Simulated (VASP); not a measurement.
# OsRu (P-6m2) in VASP: further runs

Runs on OsRu. Level: PBEsol. Tasks: single point, relaxation of cell and atoms.

Program: VASP 6.6.1. These are calculated values, not measurements. Logs are shortened: lines on timing, memory, paths and dates and some standing lists are left out, and cuts for length are marked.

### Step 1. The cell of the first run

The structure is hexagonal, space group P-6m2 (No. 187). Conventional cell: a = 2.708 Å, b = 2.708 Å, c = 4.286 Å, α = 90.00°, β = 90.00°, γ = 120.00°. Within 3.5 Å of Ru (site symmetry -6m2) lie 6 Os at 2.65 Å and 6 Ru at 2.71 Å. Os (site symmetry -6m2) has 6 Ru at 2.65 Å and 6 Os at 2.71 Å within 3.5 Å.

### Step 2. Single point, PBEsol

Input file INCAR:

```
SYSTEM = OsRu
ALGO = Normal
EDIFF = 1E-6
ENCUT = 520
GGA = PS
ISIF = 2
ISMEAR = 0
LASPH = .TRUE.
LCHARG = .FALSE.
LREAL = .FALSE.
LWAVE = .FALSE.
NBANDS = 18
NELM = 100
PREC = Accurate
SIGMA = 0.1
```

Input file KPOINTS:

```
k-points
0
G
  18 18 10
  0 0 0
```

Input file POSCAR:

```
OsRu
1.0
    2.7078265809      0.0000000000      0.0000000000
   -1.3539132904      2.3450466081      0.0000000000
    0.0000000000      0.0000000000      4.2859344399
Ru Os
1 1
Direct
    0.3333333333      0.6666666667      0.0000000000
    0.6666666667      0.3333333333      0.5000000000
```

Potentials or basis: VASP PAW PBE potentials, release 64 (Ru_pv, Os).

Started as:

```console
$ cat potpaw_PBE.64/Ru_pv/POTCAR potpaw_PBE.64/Os/POTCAR > POTCAR
$ mpirun -np 1 vasp_std > vasp.out
```

OUTCAR:

```text
SYSTEM = OsRu
   EDIFF = 1E-6
   ENCUT = 520
   GGA = PS
   ISIF = 2
   ISMEAR = 0
   LASPH = .TRUE.
   LREAL = .FALSE.
   NELM = 100
   PREC = Accurate

 ion  position               nearest neighbor table
   1  0.333  0.667  0.000-   2 2.65   2 2.65   2 2.65   2 2.65   2 2.65   2 2.65
   2  0.667  0.333  0.500-   1 2.65   1 2.65   1 2.65   1 2.65   1 2.65   1 2.65

  LATTYP: Found a hexagonal cell.
 ALAT       =     2.7078265809
 C/A-ratio  =     1.5827950247

  Lattice vectors:

 A1 = (   2.7078265809,   0.0000000000,   0.0000000000)
 A2 = (  -1.3539132904,   2.3450466081,   0.0000000000)
 A3 = (   0.0000000000,   0.0000000000,   4.2859344399)

Analysis of symmetry for initial positions (statically):
=====================================================================
 Subroutine PRICEL returns:
 Original cell was already a primitive cell.

 Routine SETGRP: Setting up the symmetry group for a
 hexagonal supercell.

 Subroutine GETGRP returns: Found 12 space group operations
 (whereof 12 operations were pure point group operations)
 out of a pool of 24 trial point group operations.

The static configuration has the point symmetry D_3h.

Analysis of symmetry for dynamics (positions and initial velocities):
=====================================================================
 Subroutine PRICEL returns:
 Original cell was already a primitive cell.

 Routine SETGRP: Setting up the symmetry group for a
 hexagonal supercell.

 Subroutine GETGRP returns: Found 12 space group operations
 (whereof 12 operations were pure point group operations)
 out of a pool of 24 trial point group operations.

The dynamic configuration has the point symmetry D_3h.

 Subroutine INISYM returns: Found 12 space group operations
 (whereof 12 operations are pure point group operations),
 and found     1 'primitive' translations

----------------------------------------------------------------------------------------

                                     Primitive cell

  volume of cell :      27.2156

  direct lattice vectors                    reciprocal lattice vectors
     2.707826581  0.000000000  0.000000000     0.369299868  0.213215378  0.000000000
    -1.353913290  2.345046608  0.000000000     0.000000000  0.426430757  0.000000000
     0.000000000  0.000000000  4.285934440     0.000000000  0.000000000  0.233321348

  length of vectors
     2.707826581  2.707826581  4.285934440     0.426430757  0.426430757  0.233321348

  position of ions in fractional coordinates (direct lattice)
     0.333333333  0.666666667  0.000000000
     0.666666667  0.333333333  0.500000000

  ion indices of the primitive-cell ions
   primitive index   ion index
                 1           1
                 2           2

----------------------------------------------------------------------------------------

 KPOINTS: k-points

Automatic generation of k-mesh.
 Grid dimensions read from file:
 generate k-points for:   18   18   10

 Generating k-lattice:

  Cartesian coordinates                     Fractional coordinates (reciprocal lattice)
     0.020516659  0.011845299  0.000000000     0.055555556  0.000000000  0.000000000
     0.000000000  0.023690598  0.000000000     0.000000000  0.055555556  0.000000000
     0.000000000  0.000000000  0.023332135     0.000000000  0.000000000  0.100000000

  Length of vectors
     0.023690598  0.023690598  0.023332135

  Shift w.r.t. Gamma in fractional coordinates (k-lattice)
     0.000000000  0.000000000  0.000000000

 Subroutine IBZKPT returns following result:
 ===========================================

 Found    222 irreducible k-points:

 Following reciprocal coordinates:
            Coordinates               Weight
  0.000000  0.000000  0.000000      1.000000
  0.055556  0.000000  0.000000      6.000000
  0.111111  0.000000  0.000000      6.000000
  0.166667  0.000000  0.000000      6.000000
  0.222222  0.000000  0.000000      6.000000
  0.277778  0.000000  0.000000      6.000000
[... 16 lines left out ...]
  0.333333  0.111111  0.000000     12.000000
  0.388889  0.111111  0.000000     12.000000
 [... further k-points ...]
   k-points           NKPTS =    222   k-points in BZ     NKDIM =    222   number of bands    NBANDS=     18
   number of dos      NEDOS =    301   number of ions     NIONS =      2
   total plane-waves  NPLWV =  12800
   dimension x,y,z NGX =    20 NGY =   20 NGZ =   32
   dimension x,y,z NGXF=    40 NGYF=   40 NGZF=   64
   ions per type =               1   1
   NGX,Y,Z   is equivalent  to a cutoff of  12.28, 12.28, 12.41 a.u.
   NGXF,Y,Z  is equivalent  to a cutoff of  24.56, 24.56, 24.82 a.u.
 SYSTEM =  OsRu
   PREC   = accura    normal or accurate (medium, high low for compatibility)
   ISTART =      0    job   : 0-new  1-cont  2-samecut
   ICHARG =      2    charge: 1-file 2-atom 10-const
   ISPIN  =      1    spin polarized calculation?
   LNONCOLLINEAR =      F non collinear calculations
   LSORBIT =      F    spin-orbit coupling
   LASPH  =      T    aspherical Exc in radial PAW
   ENCUT  =  520.0 eV  38.22 Ry    6.18 a.u.   5.03  5.03  7.97*2*pi/ulx,y,z
   NELM   =    100;   NELMIN=  2; NELMDL= -5     # of ELM steps
   EDIFF  = 0.1E-05   stopping-criterion for ELM
   LREAL  =      F    real-space projection
   EDIFFG = 0.1E-04   stopping-criterion for IOM
   NSW    =      0    number of steps for IOM
   IBRION =     -1    ionic relax: 0-MD 1-quasi-New 2-CG
   NFREE  =      0    steps in history (QN), initial steepest desc. (CG)
   ISIF   =      2    stress and relaxation
   ISYM   =      2    0-nonsym 1-usesym 2-fastsym
   POTIM  = 0.5000    time-step for ionic-motion
   TEBEG  =    0.0;   TEEND  =   0.0 temperature during run
   PSTRESS=    0.0 pullay stress
   NELECT =      22.0000    total number of electrons
   NUPDOWN=      -1.0000    fix difference up-down
   EMIN   =  10.00;   EMAX   =-10.00  energy-range for DOS
   EFERMI =   0.00;   METHOD = LEGACY
   ISMEAR =     0;   SIGMA  =   0.10  broadening in eV -4-tet -1-fermi 0-gaus
   EFERMI_NEDOS =   21; number of points for ismear=-14 and -15
   IALGO  =     38    algorithm
   IMIX   =      4    mixing-type and parameters
     AMIX     =   0.40;   BMIX     =  1.00
     AMIX_MAG =   1.60;   BMIX_MAG =  1.00
  volume/ion in A,a.u.               =      13.61        91.83
  Fermi-wavevector in a.u.,A,eV,Ry     =   1.525023  2.881876 31.643011  2.325696
  Thomas-Fermi vector in A             =   2.633250
   LORBIT       =      0    0 simple, 1 ext, 2 COOP (PROOUT), +10 PAW based schemes
   GGA     = PS    functional components
   LHFCALC =     F    Hartree Fock is set to
   AEXX    =    0.0000 exact exchange contribution
   IVDW    =     0    specifies the selected vdW correction
   LEPSILON=     F    determine dielectric tensor
   LRPA    =     F    only Hartree local field effects (RPA)
 non-spin polarized calculation
 Gauss-broadening in eV      SIGMA  =   0.10
  energy-cutoff  :      520.00
  volume of cell :       27.22
 maximum number of plane-waves:       754
   NGX = 11   NGY = 11   NGZ = 15

 number of electron      22.0000004 magnetization

 Free energy of the ion-electron system (eV)
  ---------------------------------------------------
  ext. energy  EPLUGINS =         0.00000000
  ---------------------------------------------------
  free energy    TOTEN  =       -22.42967472 eV

  energy without entropy =      -22.42037210  energy(sigma->0) =      -22.42502341

 E-fermi :  11.1624     XC(G=0): -14.2947

 val. band max:       11.1623392953   @ k =   0.2778   0.1667   0.2000
 cond. band min:      11.1668687042   @ k =   0.3333   0.0556   0.3000
 fundamental gap:      0.0045294089
 Fermi energy:        11.1624321281

 k-point     1 :       0.0000    0.0000    0.0000
  band No.  band energies     occupation
      1     -31.9912      2.00000
      2     -31.5043      2.00000
      3     -31.5043      2.00000
      4       1.2790      2.00000
      5       4.2414      2.00000
      6       8.2836      2.00000
[... 10 lines left out ...]
     17      21.3923      0.00000
     18      25.6754      0.00000

 k-point     2 :       0.0556    0.0000    0.0000
  band No.  band energies     occupation
      1     -31.9885      2.00000
      2     -31.5276      2.00000
      3     -31.5097      2.00000
      4       1.4066      2.00000
      5       4.3387      2.00000
      6       8.0123      2.00000
[... 10 lines left out ...]
     17      21.3913      0.00000
     18      25.9193      0.00000

 k-point     3 :       0.1111    0.0000    0.0000
  band No.  band energies     occupation
      1     -31.9808      2.00000
      2     -31.5942      2.00000
      3     -31.5251      2.00000
      4       1.7770      2.00000
      5       4.6078      2.00000
      6       7.6160      2.00000
[... 10 lines left out ...]
     17      21.3880      0.00000
     18      26.5667      0.00000

 k-point     4 :       0.1667    0.0000    0.0000
  band No.  band energies     occupation
      1     -31.9690      2.00000
      2     -31.6953      2.00000
      3     -31.5487      2.00000
      4       2.3493      2.00000
      5       4.9651      2.00000
      6       7.2417      2.00000
[... 10 lines left out ...]
     17      21.3834      0.00000
     18      27.1560      0.00000

 k-point     5 :       0.2222    0.0000    0.0000
  band No.  band energies     occupation
      1     -31.9545      2.00000
      2     -31.8178      2.00000
      3     -31.5775      2.00000
      4       3.0425      2.00000
      5       5.2247      2.00000
      6       7.0581      2.00000
[... 10 lines left out ...]
     17      21.3792      0.00000
     18      26.3532      0.00000

 k-point     6 :       0.2778    0.0000    0.0000
  band No.  band energies     occupation
      1     -31.9464      2.00000
      2     -31.9390      2.00000
      3     -31.6080      2.00000
      4       3.7101      2.00000
      5       5.2189      2.00000
      6       6.5316      2.00000
[... 307 lines left out ...]
 k-point    21 :       0.2222    0.1111    0.0000
  band No.  band energies     occupation
      1     -31.9596      2.00000
      2     -31.9342      2.00000
      3     -31.6444      2.00000
      4       4.0691      2.00000
      5       5.5237      2.00000
      6       6.4181      2.00000
[... 10 lines left out ...]
     17      21.3762      0.00000
     18      24.3765      0.00000

 k-point    22 :       0.2778    0.1111    0.0000
  band No.  band energies     occupation
      1     -32.0625      2.00000
      2     -31.9204      2.00000
      3     -31.6808      2.00000
      4       4.5482      2.00000
      5       5.3774      2.00000
      6       5.8446      2.00000
[... 10 lines left out ...]
     17      21.3726      0.00000
     18      22.3491      0.00000

 k-point    23 :       0.3333    0.1111    0.0000
  band No.  band energies     occupation
      1     -32.1455      2.00000
      2     -31.9091      2.00000
      3     -31.7103      2.00000
      4       4.6391      2.00000
      5       5.3435      2.00000
      6       5.4194      2.00000
[... 10 lines left out ...]
     17      21.3861      0.00000
     18      22.4823      0.00000

 k-point    24 :       0.3889    0.1111    0.0000
  band No.  band energies     occupation
      1     -32.1992      2.00000
      2     -31.9017      2.00000
      3     -31.7296      2.00000
      4       4.5619      2.00000
      5       5.1585      2.00000
      6       5.3588      2.00000
[... 10 lines left out ...]
     17      21.4395      0.00000
     18      22.7308      0.00000

 [... further k-points ...]
[... 5 lines left out ...]
  --------------------------------------------------------------------------------------
  -------------------------------------------------------------------------------------
  Total        0.0502989      0.0502989      0.0834400      0.0000000     -0.0000000      0.0000000
  in kB        2.9610882      2.9610882      4.9120996      0.0000000     -0.0000000      0.0000000
  external PRESSURE =       3.6114254 kB  Pullay stress =       0.0000000 kB

 VOLUME and BASIS-vectors are now :
 -----------------------------------------------------------------------------
  energy-cutoff  :      520.00
  volume of cell :       27.22
      direct lattice vectors                 reciprocal lattice vectors
     2.707826581  0.000000000  0.000000000     0.369299868  0.213215378  0.000000000
    -1.353913290  2.345046608  0.000000000     0.000000000  0.426430757  0.000000000
     0.000000000  0.000000000  4.285934440     0.000000000  0.000000000  0.233321348

 POSITION                                       TOTAL-FORCE (eV/Angst)
 -----------------------------------------------------------------------------------
     -0.00000      1.56336      0.00000        -0.000000      0.000000      0.000000
      1.35391      0.78168      2.14297         0.000000      0.000000      0.000000
 -----------------------------------------------------------------------------------
    total drift:                                0.000000     -0.000000     -0.000000

  FREE ENERGIE OF THE ION-ELECTRON SYSTEM (eV)
  ---------------------------------------------------
  free  energy   TOTEN  =       -22.4296747213 eV

  energy  without entropy=      -22.4203720956  energy(sigma->0) =      -22.42502341
```

Run time: 41 s. Hardware: 1 thread of AMD EPYC 9R45 (Zen 5), shared host; peak memory 0.2 GiB.

What came out:

```
Free energy            : -22.4297 eV
Pressure               : 0.4 GPa
Band gap on the k mesh : zero (bands 11 and 12 overlap by 3.29 eV)
```

Caveat: the PAW data sets were made with another functional, which shifts forces and pressure a little; spin-orbit coupling is left out, which moves the levels of the heavy elements.

### Step 3. Relaxation of cell and atoms, PBEsol

This run uses another cell than the first one, of 13.85 Å³/atom.

Input file INCAR:

```
PREC     = Accurate       # precision mode
ENCUT    = 600            # plane-wave cutoff, eV
EDIFF    = 1E-6           # SCF threshold, eV
ISMEAR   = 0              # smearing method
SIGMA    = 0.1            # smearing width, eV
LREAL    = F              # projectors in reciprocal space
LASPH    = T              # aspherical terms in the spheres
NELM     = 100            # most SCF steps
ALGO     = Normal         # electronic algorithm
ISIF     = 3              # what is computed and relaxed
LWAVE    = F              # write WAVECAR
LCHARG   = F              # write CHGCAR
GGA      = PS             # functional
IBRION   = 2              # ionic algorithm
NSW      = 100            # ionic steps
EDIFFG   = -0.005         # ionic threshold
```

Input file KPOINTS:

```
Automatic mesh
0
Gamma
  18 18 10
```

Input file POSCAR:

```
OsRu
1.0
    2.7270104592      0.0000000000      0.0000000000
   -1.3635052296      2.3616603341      0.0000000000
    0.0000000000      0.0000000000      4.3003200600
Ru Os
1 1
Direct
    0.3333333300      0.6666666700      0.0000000000
    0.6666666700      0.3333333300      0.5000000000
```

Potentials or basis: VASP PAW PBE potentials, release 64 (Ru_pv, Os).

Started as:

```console
$ cat potpaw_PBE.64/Ru_pv/POTCAR potpaw_PBE.64/Os/POTCAR > POTCAR
$ mpirun -np 1 vasp_std > vasp.out
```

Run time: 5.2 min. Hardware: 1 thread of AMD EPYC 9R45 (Zen 5), shared host; peak memory 0.24 GiB.

The run converged. Its results:

- Free energy: -22.4308 eV
- Relaxed volume: 13.62 Å³/atom
- Relaxed cell: a = 2.708 Å, b = 2.708 Å, c = 4.288 Å, α = 90.00°, β = 90.00°, γ = 120.00°
- Space group after relaxing (to 0.1 Å): P-6m2 (No. 187)
- Energy gained by relaxing: 4.6 meV/atom
- Ionic steps: 9
- Pressure after relaxing: 0.0 GPa
- Band gap on the k mesh: zero (bands 11 and 12 overlap by 3.29 eV)

Step by step:
```csv
step,energy change (eV),largest force (eV/Å),pressure (GPa),volume (Å³)
1,0.0000,0.0000,-6.20,27.70
2,0.1294,0.0000,28.69,25.60
3,-0.0091,0.0000,-0.12,27.26
4,-0.0091,0.0000,0.06,27.24
5,-0.0091,0.0000,0.19,27.23
6,-0.0091,0.0000,0.11,27.24
7,-0.0093,0.0000,0.12,27.24
8,-0.0093,0.0000,-0.29,27.27
9,-0.0093,0.0000,0.00,27.24
```

Final structure:
```yaml
crystal:
  lattice:
    - [2.70849, 0.00000, 0.00000]
    - [-1.35425, 2.34562, 0.00000]
    - [0.00000, 0.00000, 4.28830]
  atoms:
    - { symbol: Ru, position: [0.33333, 0.66667, 0.00000] }
    - { symbol: Os, position: [0.66667, 0.33333, 0.50000] }
```

Levels at points of the mesh, in eV from the Fermi level:
| k point | band 7 | band 8 | band 9 | band 10 | band 11 | band 12 | band 13 | band 14 | band 15 |
| --- | --- | --- | --- | --- | --- | --- | --- | --- | --- |
| (0.00, 0.00, 0.00) | -2.87 | -2.66 | -2.08 | -2.08 | -1.48 | -1.48 | 0.62 | 1.52 | 1.52 |
| (0.50, 0.00, 0.00) | -3.31 | -2.37 | -2.35 | -1.70 | 1.48 | 2.37 | 2.65 | 4.15 | 6.12 |
| (0.00, 0.00, 0.50) | -3.15 | -3.15 | -3.15 | -2.93 | -2.93 | 0.49 | 0.49 | 1.03 | 1.03 |
| (0.50, 0.00, 0.50) | -4.82 | -1.27 | -0.97 | 0.19 | 0.19 | 1.59 | 2.65 | 3.31 | 3.35 |

Caveat: the PAW data sets were made with another functional, which shifts forces and pressure a little; spin-orbit coupling is left out, which moves the levels of the heavy elements.

### Step 4. Single point, PBEsol

This run uses another cell than the first one, of 13.58 Å³/atom.

Input file INCAR:

```
  ALGO = Normal
  EDIFF = 1E-6
  ENCUT = 520
  GGA = PS
  ISIF = 2
  ISMEAR = 0
  LASPH = True
  LCHARG = True
  LELF = True
  LREAL = False
  LVHAR = True
  LWAVE = False
  NBANDS = 18
  NELM = 100
  PREC = Accurate
  SIGMA = 0.1
```

Input file KPOINTS:

```
k-points
0
Gamma
  18 18 10
```

Input file POSCAR:

```
OsRu
1.0
    2.7056678970      0.0000000000      0.0000000000
   -1.3528339485      2.3431771330      0.0000000000
    0.0000000000      0.0000000000      4.2827843796
Ru Os
1 1
Direct
    0.3333333333      0.6666666667      0.0000000000
    0.6666666667      0.3333333333      0.5000000000
```

Started as:

```console
$ cat potpaw_PBE.64/Ru_pv/POTCAR potpaw_PBE.64/Os/POTCAR > POTCAR
$ mpirun -np 1 vasp_std > vasp.out
```

Run time: 37 s. Hardware: 1 thread of AMD EPYC 9R45 (Zen 5), shared host; peak memory 0.2 GiB.

It converged, with:

```
Free energy            : -22.4293 eV
Pressure               : 1.3 GPa
Band gap on the k mesh : zero (bands 11 and 12 overlap by 3.31 eV)
```

Stress tensor (GPa, compression positive):
```
1.22 0.00 0.00
0.00 1.22 0.00
0.00 0.00 1.44
```

Levels at points of the mesh, in eV from the Fermi level:
| k point | band 8 | band 9 | band 10 | band 11 | band 12 | band 13 | band 14 | band 15 |
| --- | --- | --- | --- | --- | --- | --- | --- | --- |
| (0.00, 0.00, 0.00) | -2.67 | -2.09 | -2.09 | -1.49 | -1.49 | 0.63 | 1.52 | 1.52 |
| (0.50, 0.00, 0.00) | -2.38 | -2.36 | -1.71 | 1.49 | 2.39 | 2.67 | 4.17 | 6.14 |
| (0.00, 0.00, 0.50) | -3.17 | -3.16 | -2.94 | -2.94 | 0.49 | 0.49 | 1.04 | 1.04 |
| (0.50, 0.00, 0.50) | -1.28 | -0.98 | 0.19 | 0.19 | 1.60 | 2.66 | 3.33 | 3.36 |

Caveat: the PAW data sets were made with another functional, which shifts forces and pressure a little; spin-orbit coupling is left out, which moves the levels of the heavy elements.

(Continued in part 2 of 2.)
